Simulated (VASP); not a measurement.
# LiZn (Fd-3m) in VASP: a series of runs, part 2 of 2

VASP 6.6.1. Earlier steps stand in the parts before.

### 5 Single point, r2SCAN (15.00 Å³/atom)

This run uses another cell than the first one, of 15.00 Å³/atom.

POSCAR reads:

```
LiZn
1.0
    0.0000000000      3.1072546744      3.1072546744
    3.1072546744      0.0000000000      3.1072546744
    3.1072546744      3.1072546744      0.0000000000
Li Zn
2 2
Direct
    0.0000000000      0.0000000000      0.0000000000
    0.2500000000      0.2500000000      0.2500000000
    0.5000000000      0.5000000000      0.5000000000
    0.7500000000      0.7500000000      0.7500000000
```

INCAR.step1 reads:

```
PREC = Accurate
ENCUT = 520
ISMEAR = 0
SIGMA = 0.1
LREAL = False
LASPH = True
NELM = 60
NBANDS = 23
GGA = PE
ALGO = Normal
EDIFF = 1E-4
LWAVE = True
LCHARG = False
```

INCAR.step2 reads:

```
PREC = Accurate
ENCUT = 520
EDIFF = 1E-6
ISMEAR = 0
SIGMA = 0.1
LREAL = False
LASPH = True
NELM = 60
ALGO = Normal
ISIF = 2
LWAVE = False
LCHARG = False
METAGGA = R2SCAN
LMIXTAU = True
NBANDS = 23
ISTART = 1
```

KPOINTS reads:

```
regular mesh
0
Gamma
  12 12 12
```

Potentials or basis: VASP PAW PBE potentials, release 64 (Li_sv, Zn).

Started as:

```console
> cat potpaw_PBE.64/Li_sv/POTCAR potpaw_PBE.64/Zn/POTCAR > POTCAR
> cp INCAR.step1 INCAR
> mpirun -np 1 vasp_std > vasp.out
> cp INCAR.step2 INCAR
> mpirun -np 1 vasp_std > vasp.out
```

OUTCAR:

```text
PREC = Accurate
   ENCUT = 520
   EDIFF = 1E-6
   ISMEAR = 0
   LREAL = False
   LASPH = True
   NELM = 60
   ISIF = 2
   METAGGA = R2SCAN
   ISTART = 1

 ion  position               nearest neighbor table
   1  0.000  0.000  0.000-   4 2.69   4 2.69   4 2.69   4 2.69
   2  0.250  0.250  0.250-   3 2.69   3 2.69   3 2.69   3 2.69
   3  0.500  0.500  0.500-   2 2.69   2 2.69   2 2.69   2 2.69   4 2.69   4 2.69   4 2.69   4 2.69

   4  0.750  0.750  0.750-   3 2.69   3 2.69   3 2.69   1 2.69   3 2.69   1 2.69   1 2.69   1 2.69

  LATTYP: Found a face centered cubic cell.
 ALAT       =     6.2145093488

  Lattice vectors:

 A1 = (   0.0000000000,   3.1072546744,   3.1072546744)
 A2 = (   3.1072546744,   0.0000000000,   3.1072546744)
 A3 = (   3.1072546744,   3.1072546744,   0.0000000000)

Analysis of symmetry for initial positions (statically):
=====================================================================
 Subroutine PRICEL returns:
 Original cell was already a primitive cell.

 Routine SETGRP: Setting up the symmetry group for a
 face centered cubic supercell.

 Subroutine GETGRP returns: Found 48 space group operations
[... 172 lines left out ...]
 E-fermi :   1.9110     XC(G=0): -10.5379

 val. band max:        1.8871490167   @ k =  -0.1667   0.1667   0.0000
 cond. band min:       1.9234801681   @ k =   0.5000   0.3333   0.1667
 fundamental gap:      0.0363311514
 Fermi energy:         1.9110226497

 k-point     1 :       0.0000    0.0000    0.0000
  band No.  band energies     occupation
      1     -45.7647      2.00000
      2     -45.7167      2.00000
      3      -6.0707      2.00000
      4      -5.6151      2.00000
      5      -5.6151      2.00000
      6      -5.6151      2.00000
[... 613 lines left out ...]
     22      11.1645      0.00000
     23      12.6440      0.00000

 [... further k-points ...]

------------------------ aborting loop because EDIFF is reached ----------------------------------------

  FORCE on cell =-STRESS in cart. coord.  units (eV):
  Direction    XX          YY          ZZ          XY          YZ          ZX
  --------------------------------------------------------------------------------------
  -------------------------------------------------------------------------------------
  Total       -0.9776725     -0.9776725     -0.9776725      0.0000000      0.0000000     -0.0000000
  in kB      -26.1061877    -26.1061877    -26.1061877      0.0000000      0.0000000     -0.0000000
  external PRESSURE =     -26.1061877 kB  Pullay stress =       0.0000000 kB

 VOLUME and BASIS-vectors are now :
 -----------------------------------------------------------------------------
  energy-cutoff  :      520.00
  volume of cell :       60.00
      direct lattice vectors                 reciprocal lattice vectors
     0.000000000  3.107254674  3.107254674    -0.160913749  0.160913749  0.160913749
     3.107254674  0.000000000  3.107254674     0.160913749 -0.160913749  0.160913749
     3.107254674  3.107254674  0.000000000     0.160913749  0.160913749 -0.160913749

 POSITION                                       TOTAL-FORCE (eV/Angst)
 -----------------------------------------------------------------------------------
      0.00000      0.00000      0.00000        -0.000000      0.000000     -0.000000
      1.55363      1.55363      1.55363         0.000000      0.000000     -0.000000
      3.10725      3.10725      3.10725         0.000000      0.000000      0.000000
      4.66088      4.66088      4.66088        -0.000000     -0.000000     -0.000000
 -----------------------------------------------------------------------------------
    total drift:                                0.000000      0.000000      0.000000

  FREE ENERGIE OF THE ION-ELECTRON SYSTEM (eV)
  ---------------------------------------------------
  free  energy   TOTEN  =       -23.4268084348 eV

  energy  without entropy=      -23.4195058842  energy(sigma->0) =      -23.42315716
```

OUTCAR.step1:

```text
PREC = Accurate
   ENCUT = 520
   ISMEAR = 0
   LREAL = False
   LASPH = True
[... 855 lines left out ...]
      0.00000      0.00000      0.00000        -0.000000      0.000000      0.000000
      1.55363      1.55363      1.55363         0.000000     -0.000000     -0.000000
      3.10725      3.10725      3.10725         0.000000     -0.000000     -0.000000
      4.66088      4.66088      4.66088        -0.000000      0.000000      0.000000
 -----------------------------------------------------------------------------------
    total drift:                                0.000000      0.000000      0.000000

  FREE ENERGIE OF THE ION-ELECTRON SYSTEM (eV)
  ---------------------------------------------------
  free  energy   TOTEN  =        -6.9067131159 eV

  energy  without entropy=       -6.8990113316  energy(sigma->0) =       -6.90286222
```

It took 6.6 min on 1 thread of Intel Xeon Platinum 8375C at 2.90GHz (Ice Lake), shared host; peak memory 0.26 GiB.

What came out:

```yaml
Free_energy: -23.4268 eV
Band_gap_on_the_k_mesh: zero (bands 15 and 16 overlap by 5.12 eV)
```

Caveat: the cutoff is under 1.25 times the usual one of these potentials, so pressure, stress and relaxed cells hold a basis-set (Pulay) error; the PAW data sets were made with another functional, which shifts forces and pressure a little.

### 6 The runs side by side

| cell | gap on the mesh (eV) |
| --- | --- |
| a = 4.310 Å, angles 60.0°, 4 atoms | none |
| a = 4.352 Å, angles 60.0°, 4 atoms | none |
| a = 4.394 Å, angles 60.0°, 4 atoms | none |

Alike in all rows: task single point; level r2SCAN; potentials or basis VASP PAW PBE potentials, release 64 (Li_sv, Zn); no spin polarisation; k mesh 12 × 12 × 12; cutoff (eV) 520; smearing gaussian 0.1 eV.

Caveats: the cutoff is under 1.25 times the usual one of these potentials, so pressure, stress and relaxed cells hold a basis-set (Pulay) error; the PAW data sets were made with another functional, which shifts forces and pressure a little.

Total energies depend on the potentials used, so only differences within one code and one set of settings carry meaning.

The gap in the log of VASP goes by the Fermi energy; the results here count the filled bands.